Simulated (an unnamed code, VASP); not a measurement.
**ZrRu in two plane-wave programs**

One calculation is typed for both programs; each brings its own data sets. How far apart do they land? The cell is taken from a series of runs on this material, whose earlier steps may have relaxed, scaled, displaced or heated it; both programs get it as it stands.

Method: plane waves, with VASP 6.6.1 beside it; PBEsol, in the unnamed code.

## (1) The structure

Symmetry: Pm-3m, No. 221, cubic system. The conventional cell has a = 3.232 Å, b = 3.232 Å, c = 3.232 Å, α = 90.00°, β = 90.00°, γ = 90.00°. Zr has 8 Ru at 2.80 Å nearest. Nearest to Ru lie 8 Zr at 2.80 Å. Farther neighbours are not listed.

## (2) VASP: relaxation of cell and atoms, PBEsol

The relaxed volume is the usual yardstick between codes: in a stiff, nearly cubic crystal its relative difference is about their pressure difference at one cell divided by the bulk modulus.

Lines of VASP's logs that name or quote its potential files are left out.

File INCAR:

```
SYSTEM = ZrRu
PREC = Accurate
ENCUT = 500
EDIFF = 1E-07
NELM = 120
ISMEAR = 1
SIGMA = 0.2
LREAL = .FALSE.
ALGO = Normal
GGA = PS
NBANDS = 19
LASPH = .TRUE.
LORBIT = 11
LWAVE = .FALSE.
LCHARG = .FALSE.
ISIF = 3
IBRION = 2
NSW = 80
EDIFFG = -0.005
GGA_COMPAT = .FALSE.
NELMIN = 4
KPAR = 2
```

File POSCAR:

```
ZrRu
1.0
    3.2320420000      0.0000000000      0.0000000000
    0.0000000000      3.2320420000      0.0000000000
    0.0000000000      0.0000000000      3.2320420000
Zr Ru
1 1
Direct
    0.5000000000      0.5000000000      0.5000000000
    0.0000000000      0.0000000000      0.0000000000
```

File KPOINTS:

```
Automatic mesh
0
Gamma
16 16 16
0 0 0
```

PAW data sets: Zr_sv and Ru_pv (PBE family, release 64).

On the command line:

```bash
> mpirun -np 2 vasp_std
```

Numbers of over 12 decimals in the logs are rounded to 6 here.

Log:

```text
[banner, memory and clock lines left out]
running    2 mpi-ranks, on    1 nodes
 distrk:  each k-point on    1 cores,    2 groups
 distr:  one band on    1 cores,    1 groups

 POSCAR found type information on POSCAR ZrRu
 POSCAR found :  2 types and       2 ions
|                                                                             |
|               ----> ADVICE to this user running VASP <----                  |
|                                                                             |
|     You enforced a specific xc type in the INCAR file but a different       |
|     [... a line on the potential file left out ...]
|     I HOPE YOU KNOW WHAT YOU ARE DOING!                                     |
|                                                                             |

 LDA part: xc-table for (Slater+PW92), standard interpolation
 POSCAR, INCAR and KPOINTS ok, starting setup
 FFT: planning ... GRIDC
 FFT: planning ... GRID_SOFT
 FFT: planning ... GRID
 WAVECAR not read
 entering main loop
       N       E                     dE             d eps       ncg     rms          rms(c)
DAV:   1     0.248416434386E+03    0.24842E+03   -0.14750E+04  6270   0.137E+03
DAV:   2    -0.989169643165E+01   -0.25831E+03   -0.25340E+03  6877   0.418E+02
DAV:   3    -0.212628709117E+02   -0.11371E+02   -0.11240E+02 10634   0.756E+01
DAV:   4    -0.215495043475E+02   -0.28663E+00   -0.28598E+00  7366   0.898E+00
DAV:   5    -0.215561629705E+02   -0.66586E-02   -0.66584E-02  8735   0.107E+00    0.188E+01
DAV:   6    -0.207138259582E+02    0.84234E+00   -0.19973E+00  6669   0.118E+01    0.709E+00
DAV:   7    -0.206658179397E+02    0.48008E-01   -0.19208E+00  7098   0.688E+00    0.395E+00
DAV:   8    -0.205236671276E+02    0.14215E+00   -0.84368E-01  6459   0.518E+00    0.102E+00
DAV:   9    -0.205253405298E+02   -0.16734E-02   -0.19875E-02  7039   0.133E+00    0.134E-01
DAV:  10    -0.205251731759E+02    0.16735E-03   -0.62582E-04  7319   0.222E-01    0.323E-02
DAV:  11    -0.205251755724E+02   -0.23965E-05   -0.68948E-05  9091   0.637E-02    0.157E-02
DAV:  12    -0.205251757446E+02   -0.17225E-06   -0.75651E-06  8029   0.208E-02    0.491E-03
DAV:  13    -0.205251753710E+02    0.37362E-06   -0.52302E-07  7283   0.587E-03    0.240E-03
DAV:  14    -0.205251752498E+02    0.12124E-06   -0.44011E-08  3465   0.180E-03    0.705E-04
DAV:  15    -0.205251752444E+02    0.53928E-08   -0.74177E-09  3324   0.732E-04
   1 F= -.20525175E+02 E0= -.20525626E+02  d E =-.205252E+02
 curvature:   0.00 expect dE= 0.000E+00 dE for cont linesearch  0.000E+00
 trial: gam= 0.00000 g(F)=  0.000E+00 g(S)=  0.126E-04 ort = 0.000E+00 (trialstep = 0.100E+01)
 search vector abs. value=  0.126E-04
 bond charge predicted
       N       E                     dE             d eps       ncg     rms          rms(c)
DAV:   1    -0.205255980246E+02   -0.42277E-03   -0.84069E-03  6327   0.924E-01    0.205E-01
DAV:   2    -0.205256842051E+02   -0.86181E-04   -0.85138E-03  6550   0.515E-01    0.179E-01
DAV:   3    -0.205251778128E+02    0.50639E-03   -0.29803E-03  6939   0.284E-01    0.287E-02
DAV:   4    -0.205251663500E+02    0.11463E-04   -0.12191E-04  8309   0.815E-02    0.248E-02
DAV:   5    -0.205251677462E+02   -0.13961E-05   -0.48010E-06  7301   0.162E-02    0.110E-02
DAV:   6    -0.205251683312E+02   -0.58509E-06   -0.43843E-06  9535   0.936E-03    0.335E-03
DAV:   7    -0.205251681638E+02    0.16747E-06   -0.11874E-07  5030   0.274E-03    0.919E-04
DAV:   8    -0.205251680678E+02    0.95952E-07   -0.26929E-08  3237   0.129E-03
   2 F= -.20525168E+02 E0= -.20525622E+02  d E =0.717655E-05
 trial-energy change:    0.000007  1 .order    0.000006   -0.000013    0.000025
 step:   0.3062(harm=  0.3317)  dis= 0.00000  next Energy=   -20.525177 (dE=-0.191E-05)
 bond charge predicted
       N       E                     dE             d eps       ncg     rms          rms(c)
DAV:   1    -0.205253829315E+02   -0.21477E-03   -0.40450E-03  6306   0.640E-01    0.142E-01
DAV:   2    -0.205254165325E+02   -0.33601E-04   -0.40472E-03  6544   0.356E-01    0.123E-01
DAV:   3    -0.205251782539E+02    0.23828E-03   -0.14166E-03  6922   0.196E-01    0.200E-02
DAV:   4    -0.205251730948E+02    0.51592E-05   -0.58996E-05  8317   0.569E-02    0.172E-02
DAV:   5    -0.205251749540E+02   -0.18593E-05   -0.22756E-06  7316   0.113E-02    0.752E-03
DAV:   6    -0.205251768216E+02   -0.18675E-05   -0.21104E-06  9542   0.656E-03    0.220E-03
DAV:   7    -0.205251770388E+02   -0.21726E-06   -0.47064E-08  3713   0.178E-03    0.667E-04
DAV:   8    -0.205251771173E+02   -0.78507E-07   -0.15611E-08  3234   0.963E-04
   3 F= -.20525177E+02 E0= -.20525628E+02  d E =-.187295E-05
 curvature:  -0.17 expect dE=-0.103E-07 dE for cont linesearch -0.103E-07
 trial: gam=-0.06530 g(F)=  0.851E-65 g(S)=  0.624E-07 ort = 0.888E-06 (trialstep = 0.861E+00)
 search vector abs. value=  0.408E-09
 reached required accuracy - stopping structural energy minimisation
```

From OUTCAR (step 2):

```text
ion  position               nearest neighbor table
   1  0.500  0.500  0.500-   2 2.80   2 2.80   2 2.80   2 2.80   2 2.80   2 2.80   2 2.80   2 2.80

  LATTYP: Found a simple cubic cell.
 ALAT       =     3.2320420000

 Subroutine GETGRP returns: Found 48 space group operations
 (whereof 48 operations were pure point group operations)

The static configuration has the point symmetry O_h .

 Found    165 irreducible k-points:

   k-points           NKPTS =    165   k-points in BZ     NKDIM =    165   number of bands    NBANDS=     19

   dimension x,y,z NGX =    24 NGY =   24 NGZ =   24
   dimension x,y,z NGXF=    48 NGYF=   48 NGZF=   48

   ENCUT  =  500.0 eV  36.75 Ry    6.06 a.u.   5.89  5.89  5.89*2*pi/ulx,y,z

   NELECT =      26.0000    total number of electrons

 k-points in reciprocal lattice and weights: Automatic mesh
   0.00000000  0.00000000  0.00000000       0.000
   0.06250000  0.00000000  0.00000000       0.001
   0.12500000  0.00000000  0.00000000       0.001
   0.18750000  0.00000000  0.00000000       0.001
   0.25000000  0.00000000  0.00000000       0.001
   0.31250000  0.00000000  0.00000000       0.001
   0.37500000  0.00000000  0.00000000       0.001
   0.43750000  0.00000000  0.00000000       0.001
   0.50000000  0.00000000  0.00000000       0.001
[...]
0.50000000  0.50000000  0.43750000       0.001
   0.50000000  0.50000000  0.50000000       0.000

 average (electrostatic) potential at core
       1 -71.8847       2 -68.0067

 E-fermi :  11.4431

 k-point     1 :       0.0000    0.0000    0.0000
  band No.  band energies     occupation
    ...
      9       6.4740      2.00000
     10       6.4740      2.00000
     11       9.7798      2.00000
     12       9.7798      2.00000
     13       9.7798      2.00000
     14      13.2526     -0.00000
     15      13.2526     -0.00000
     16      16.4245      0.00000
     17      16.4245      0.00000
     18      16.4245      0.00000
    ...

 k-point     2 :       0.0625    0.0000    0.0000
  band No.  band energies     occupation
    ...
      9       6.5132      2.00000
     10       6.5417      2.00000
     11       9.7714      2.00000
     12       9.7714      2.00000
     13       9.8026      2.00000
     14      13.1566     -0.00000
     15      13.2877     -0.00000
     16      16.1193      0.00000
     17      16.1193      0.00000
     18      16.3703      0.00000
    ...

 k-point     3 :       0.1250    0.0000    0.0000
  band No.  band energies     occupation
    ...
      9       6.6299      2.00000
     10       6.7368      2.00000
     11       9.7500      2.00000
     12       9.7500      2.00000
     13       9.8693      2.00000
     14      12.8824     -0.00000
     15      13.3839     -0.00000
     16      15.4494      0.00000
     17      15.4494      0.00000
     18      16.2158      0.00000
    ...

  Total        0.0009283      0.0009283      0.0009283     -0.0000000      0.0000000     -0.0000000
  in kB        0.0440402      0.0440402      0.0440402     -0.0000000      0.0000000     -0.0000000
  external PRESSURE =       0.0440402 kB  Pullay stress =       0.0000000 kB

  energy-cutoff  :      500.00
  volume of cell :       33.77
      direct lattice vectors                 reciprocal lattice vectors
     3.232357569  0.000000000 -0.000000000     0.309371714 -0.000000000  0.000000000
     0.000000000  3.232357569  0.000000000    -0.000000000  0.309371714 -0.000000000
    -0.000000000  0.000000000  3.232357569     0.000000000 -0.000000000  0.309371714

 POSITION                                       TOTAL-FORCE (eV/Angst)
 -----------------------------------------------------------------------------------
      1.61618      1.61618      1.61618         0.000000      0.000000      0.000000
      0.00000      0.00000      0.00000        -0.000000     -0.000000      0.000000
 -----------------------------------------------------------------------------------
    total drift:                                0.000000      0.000000     -0.000000

  FREE ENERGIE OF THE ION-ELECTRON SYSTEM (eV)
  ---------------------------------------------------
  free  energy   TOTEN  =       -20.5251771173 eV

  energy  without entropy=      -20.5265309992  energy(sigma->0) =      -20.52562841

 reached required accuracy - stopping structural energy minimisation

 total charge
# of ion       s       p       d       tot
------------------------------------------
    1        2.247   6.015   1.624   9.886
    2        0.393   6.210   6.103  12.706
--------------------------------------------------
tot          2.640  12.225   7.727  22.592

[... 3 further parts left out ...]
```

The run keeps the 48 symmetry operations of its start, so it cannot find a distortion of lower symmetry.

## (3) the unnamed code: relaxation of cell and atoms, PBEsol

The unnamed code runs on its PAW soft_1 files.

The same cell, functional, mesh and smearing now go to the unnamed code, which takes its cutoff from its data sets.

File input.yaml:

```yaml
crystal:
  lattice:
    - [3.2320416896, 0.0, 0.0]
    - [0.0, 3.2320416896, 0.0]
    - [0.0, 0.0, 3.2320416896]
  atoms:
    - { symbol: Zr, position: [0.5, 0.5, 0.5] }
    - { symbol: Ru, position: [0.0, 0.0, 0.0] }
kpoints:
  mp_grid: { grid: [16, 16, 16] }
hamiltonian:
  xc: pbesol
  pseudopotentials: { kind: paw, paw: { folder: soft_1 }, xc_functional: pbe }
scf:
  occupations: { method: methfessel_paxton, width: 0.2 }
output:
  forces: true
  stress: true
  eigenvalues: true
relax:
  adjacent_minimum: "off"
  f_tol: 0.001
  max_steps: 60
  cell: { stress_tol: 0.01 }
```

On the command line:

```bash
> dft run input.yaml --threads 4 --pin off --max-ram 10240MiB --backend cpu --events-out ev --progress --plain --runs-dir out
```

Log:

```text
Engine: dft, aarch64-unknown-linux-gnu
Pseudopotentials: kind: paw
Pseudopotential: Zr, paw, valence charge 12, recommended cutoff 420 eV (normal), soft_1/Zr.paw
Pseudopotential: Ru, paw, valence charge 16, recommended cutoff 420 eV (normal), soft_1/Ru.paw
Functional definition: PBEsol
  exchange = pbesol_x
  correlation = pbesol_c
Crystal: 2 atoms, lattice volume = 33.762 Å³
Basis set: ecut = 420 eV, 691 PW (Γ), exchange–correlation on 48×48×48 points (8 copies of the dense FFT grid, shifted against one another)
Bands: 18, of which v1, the nominal top of the filled ones, is band 14 counted from 1 (13 counted from 0)
Symmetry: 48 space group operations
Space group: Pm-3m (ITA 221), of the structure as read, at distance tolerance 3.2e-5 Å
k-points: 165 of 4096
Non-local potential: Zr, projectors of the file, l = 0: 3, l = 1: 2, l = 2: 2, l = 3: 1
Non-local potential: Ru, projectors of the file, l = 0: 3, l = 1: 2, l = 2: 2, l = 3: 1
PAW form: soft (Blöchl's): semilocal exchange-correlation on the pseudo side does not see the compensation charge
PAW frozen core: Zr, regenerated for the run's functional, and the local potential with it (the file was generated under x = pbe(κ = 0.804, μ = 0.219515), c = pbe(β = 0.066725))
PAW frozen core: Ru, regenerated for the run's functional, and the local potential with it (the file was generated under x = pbe(κ = 0.804, μ = 0.219515), c = pbe(β = 0.066725))
PAW one-centre angular grid: Zr, 590 points (default); XC on 64 Gauss nodes
PAW one-centre angular grid: Ru, 590 points (default); XC on 64 Gauss nodes
Initial density: superposition of atomic densities (chi_scale 0.1, normalization cell, long waves kept (reshape's long-wave potential 0.00 eV rms))
Initial wavefunctions: pseudopotential atomic-orbital guess
Functional: x = pbesol(κ = 0.804, μ = 0.123457), c = pbesol(β = 0.046)
SCF iter   1: F=—  HF=-9951.611910 eV  |F-HF|=—  |Δ(HF+E_count)|=         —  Δρ=2.67e-1  dr2=4.21e1  ethr=3.10e-3  ⟨swp⟩=4.6  Hψ=11910  notcnv=0
preconditioner: auto → none  [metal: Δε(μ)=0.010 eV  Ē_g=4.788 eV  σ=0.200 eV  W_gap=0.04  n_scr=6 (ndim 8)  ℏωp=22.1 eV  f_vac=0.000  D(μ)=1.25/eV (n_scr^D=6)  sad-step TF]
SCF iter   2: F=—  HF=-9948.924290 eV  |F-HF|=—  |Δ(HF+E_count)|=    2.69e0  S|Δr|=    0.00e0  Δρ=1.84e-1  dr2=2.12e1  ethr=3.10e-3  ⟨swp⟩=2.2  Hψ=6659  notcnv=0
SCF iter   3: F=—  HF=-9946.503623 eV  |F-HF|=—  |Δ(HF+E_count)|=    2.42e0  S|Δr|=    0.00e0  Δρ=2.46e-2  dr2=2.18e-1  ethr=3.10e-3  ⟨swp⟩=3.2  Hψ=6857  notcnv=0
SCF iter   4: F=—  HF=-9946.480492 eV  |F-HF|=—  |Δ(HF+E_count)|=   2.31e-2  S|Δr|=    0.00e0  Δρ=4.94e-3  dr2=8.35e-3  ethr=7.77e-4  ⟨swp⟩=1.1  Hψ=4175  notcnv=0
SCF iter   5: F=—  HF=-9946.479285 eV  |F-HF|=—  |Δ(HF+E_count)|=   1.21e-3  S|Δr|=    0.00e0  Δρ=9.87e-4  dr2=1.96e-4  ethr=2.98e-5  ⟨swp⟩=2.1  Hψ=4501  notcnv=0
SCF iter   6: F=—  HF=-9946.479218 eV  |F-HF|=—  |Δ(HF+E_count)|=   6.69e-5  S|Δr|=    0.00e0  Δρ=1.54e-4  dr2=6.21e-6  ethr=7.00e-7  ⟨swp⟩=2.0  Hψ=5087  notcnv=0
SCF iter   7: F=—  HF=-9946.479219 eV  |F-HF|=—  |Δ(HF+E_count)|=   5.66e-7  S|Δr|=    0.00e0  Δρ=4.68e-5  dr2=4.67e-7  ethr=2.22e-8  ⟨swp⟩=2.8  Hψ=5368  notcnv=0
SCF iter   8: F=-9946.479218 eV  HF=-9946.479218 eV  |F-HF|=1.84e-8  |Δ(HF+E_count)|=   8.25e-8  S|Δr|=    0.00e0  Δρ=9.24e-6  dr2=2.22e-8  ethr=3.57e-10  ⟨swp⟩=5.1  Hψ=12645  notcnv=0
SCF 1 converged in 8 iterations: F = -9946.479218 eV  dr2 = 2.22e-8
  greatest PAW one-centre occupation: 1.000 electrons in one spin orbital (limit 2), on the Ru atom at site 1 (counted from 0), in its partial waves of l = 0
relax step   1: F+E_penalty+E_count = -9946.47921841 eV  Δ(F+E_penalty+E_count) = +0.000e0 eV  max|allowed force component| = 3.261e-29 eV/Å  Δτ_max = 0.0000 Å  P = -0.017 GPa  Ω = 33.762 Å³  (8 SCF iters, dr2 threshold 1.00e-7 eV, accepted)
[...]
relax step   2: F+E_penalty+E_count = -9946.47922214 eV  Δ(F+E_penalty+E_count) = -3.727e-6 eV  max|allowed force component| = 2.531e-30 eV/Å  Δτ_max = 0.0000 Å  P = +0.038 GPa  Ω = 33.753 Å³  energy of the carried Pulay correction = +4.306e-6 eV  (4 SCF iters, dr2 threshold 6.96e-10 eV, rejected (line search))
[...]
relax step   3: F+E_penalty+E_count = -9946.47921990 eV  Δ(F+E_penalty+E_count) = -1.491e-6 eV  max|allowed force component| = 1.249e-30 eV/Å  Δτ_max = 0.0000 Å  P = -0.000 GPa  Ω = 33.759 Å³  energy of the carried Pulay correction = +1.324e-6 eV  (6 SCF iters, accepted)
[...]
relax step   4: F+E_penalty+E_count = -9946.47921709 eV  Δ(F+E_penalty+E_count) = +2.811e-6 eV  max|allowed force component| = 6.508e-30 eV/Å  Δτ_max = 0.0000 Å  P = -0.000 GPa  Ω = 33.759 Å³  stress off target by 1.82e-4 GPa  SCF on the basis re-selected at this cell (its energy is not comparable with the rows above)  (6 SCF iters)
basis re-selected at this cell: Δ(F+E_penalty+E_count) = +2.811e-6 eV, ΔP = +0.000 GPa vs the last step (what re-selecting the basis moved, of the pressure what is left beyond the Pulay correction that the steps carried, after the strain that the cell walked since its last selection, with what the two solves' SCF thresholds leave and, on support functions, any second-order correction that the steps lacked; it is no m [...]
SCF converged after 6 iterations
Stability not checked: this state was not tested for a lower state beside it, because cold or Methfessel-Paxton smearing, or corrected tetrahedra, fill the levels in a way that the test cannot read (fill_not_monotonic; see scf.lower_state_search)
Free energy (F): -9946.479217 eV
Harris-Foulkes:  -9946.479217 eV  (|F-HF|=1.82e-12)
Internal energy: -9946.480556 eV  (E = F + TS)
E sigma→0 (E₀):  -9946.479552 eV
Entropy (-TS):   0.001339 eV (0.669 meV/atom)
Fermi energy:    19.102160 eV
--- Per-component energies (eV) ---
  E_band       = -157.510212
  E_kinetic    = 778.352091
  E_local      = -2011.702689  (includes V_loc(G=0)·N_el)
  E_nonlocal   = 492.976326
  E_hartree    = 682.340299
  E_xc         = -323.759453
  E_vxc        = -398.221846  (∫ρ·V_xc dr)
  E_paw        = -6350.839766  (= ΣΔE_a)
  E_vpaw       = -383.595277  (= ΣTr[D̂ρ^β])
  E_aug_tail   = 0.000601  (compensation charges beyond the density's cutoff)
  E_ewald      = -3214.266984
  E_core_change = 0.419018  (= ΣΔE_core)
  E_smearing   = 0.001339  (= −TS)
  E_closure    = -0.000000  (closes the sum)
  Σ components = -9946.479217   (vs F -9946.479217, Δ=0.00e0)
--- Forces (eV/Å), atoms counted from 1 ---
  atom   1  Zr     0.00000000     0.00000000     0.00000000
  atom   2  Ru    -0.00000000    -0.00000000     0.00000000
  max |Σ_I F_I| component: 1.22e-29 eV/Å
--- Stress (GPa, compression-positive) ---
       -0.000182       0.000000       0.000000
        0.000000      -0.000182       0.000000
        0.000000       0.000000      -0.000182
  P = ⅓ Tr σ = -0.0002 GPa (-0.002 kbar)
--- Band table (eV; the first three rows and the last of 165) ---
  k-point 0: bands = [... 10 lower, 14.1283, 17.4365, 17.4365, 17.4365, 20.9098, 20.9098, 24.0830, 24.0830]
  k-point 1: bands = [... 10 lower, 14.1962, 17.4283, 17.4283, 17.4595, 20.8138, 20.9450, 23.7777, 23.7777]
  k-point 2: bands = [... 10 lower, 14.3914, 17.4070, 17.4070, 17.5264, 20.5397, 21.0415, 23.1077, 23.1077]
  k-point 164: bands = [... 10 lower, 16.3735, 17.1194, 17.1194, 17.1194, 19.1972, 19.1972, 24.4724, 24.4724]
--- Relaxed structure (3 steps of the walk, 2 accepted, 1 SCFs on fresh bases) ---
  F+E_penalty+E_count = -9946.47921709 eV   max|allowed force component| = 6.508e-30 eV/Å   (the final SCF, on the basis selected at the relaxed cell)
  cell:  # Å, volume = 33.7594 Å³
    - [3.231951, 0.0, 0.0]
    - [0.0, 3.231951, 0.0]
    - [0.0, 0.0, 3.231951]
  atoms:
    - { symbol: Zr, position: [0.5, 0.5, 0.5] }
    - { symbol: Ru, position: [0, 0.0, 0.0] }
```

It took 6.6 s on 4 threads of Arm Neoverse V1, shared host; peak memory 0.48 GiB.

The column dr2 measures how far the density is from self-consistency, as an energy; F and HF (Harris–Foulkes) agree once it is small.

## (4) Differences

Known differences besides the potentials themselves: the data sets hold 28 valence electrons in the unnamed code (on its PAW soft_1 files) and 26 in VASP; the cutoff is 420 eV in the unnamed code and 500 eV in VASP; the unnamed code makes its cores anew for this functional, VASP keeps those of its PBE data sets; the unnamed code adds a Pulay correction to the stress that steers its cell, VASP none. Total energies have different zeros and are not compared.

The two programs side by side:

| quantity | unnamed code | VASP | difference |
| --- | --- | --- | --- |
| volume (Å³) | 33.76 | 33.77 | -0.04 % |
| edge a after relaxation, in the typed setting (Å) | 3.232 | 3.232 | -0.01 % |

## (5) Summary of results

| Quantity | Value |
| --- | --- |
| difference in volume (relaxation of cell and atoms, PBEsol) | -0.038 % |

**Reading.** The difference in volume is -0.038 % (relaxation of cell and atoms, PBEsol), within the 1.2 % picked in this series as the mark of a large difference, as far as the stopping tolerances let one tell. The data sets hold unlike numbers of valence electrons (28 in the unnamed code and 26 in VASP), so part of the differences may come from the potentials. Such differences can come from data sets, numerical settings and the points named under the comparisons, not from the functional's error against experiment.

[Lines on the potential files, build, host, timing and source positions are cut from VASP's logs without a mark.]

[Logs are printed without paths, hosts, clocks, repeated set-up lines and the standing remarks that a program may print on its own settings, such as how far it seeks lower states.]

[Hosts, paths, dates, database ids (printed as entryN), source tags and the programs' standing remarks are cut or masked in the printed files.]

[VASP runs that did not converge can be left out without a line of their own.]
